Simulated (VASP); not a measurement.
# BaHg: single point with PBE

Crystal: BaHg.

```
CELL_PARAMETERS angstrom
4.27825 -0.27292 -0.27292
-0.27292 4.27825 -0.27292
-0.27292 -0.27292 4.27825
ATOMIC_POSITIONS crystal
Ba 0.00000 0.00000 0.00000
Hg 0.50000 0.50000 0.50000
```

The cell comes from a database or a generator and needn't be the stable form of this composition.

The cell isn't the ideal one: volume 38.655 Å^3 an atom, length along [111] over the lengths across it, relative to the cubic cell 0.8201.

```yaml
Program: VASP 6.6.1
Task: single point
Functional: PBE
Potentials_or_basis: VASP PAW PBE potentials, release 64 (Ba_sv, Hg)
Cutoff: 520 eV
k_mesh: 12 × 12 × 12
Occupations: methfessel-paxton, width 0.05 eV
Spin: no spin polarisation
Dipole_correction: no
Further_INCAR_settings: ALGO = Fast; EDIFF = 1e-06; NBANDS = 18
```

The pressure is 0.7 GPa and the band gap on the k mesh is none (metal or under the smearing width).

Stress tensor (GPa, compression positive):
```
0.71 2.73 2.73
2.73 0.71 2.73
2.73 2.73 0.71
```

Levels at points of the mesh, in eV from the Fermi level:
```csv
k point,band 8,band 9,band 10,band 11,band 12,band 13,band 14,band 15
"(0.00, 0.00, 0.00)",-6.95,-6.95,-5.96,0.98,0.98,3.25,3.62,3.62
"(0.50, 0.00, 0.00)",-6.99,-6.90,-4.18,-1.86,0.72,1.09,2.50,4.07
"(0.50, 0.50, 0.00)",-7.06,-6.85,-4.46,0.17,1.06,1.19,2.94,3.15
"(0.50, 0.50, 0.50)",-6.86,-6.86,-3.01,-1.20,-1.20,-0.69,4.93,4.93
```

Wall time 110 s on 1 thread of AMD EPYC 9R14 (Zen 4), with other jobs on the host, peak memory 0.36 GiB.

Spin-orbit coupling is left out, which matters for the levels of Ba, Hg.
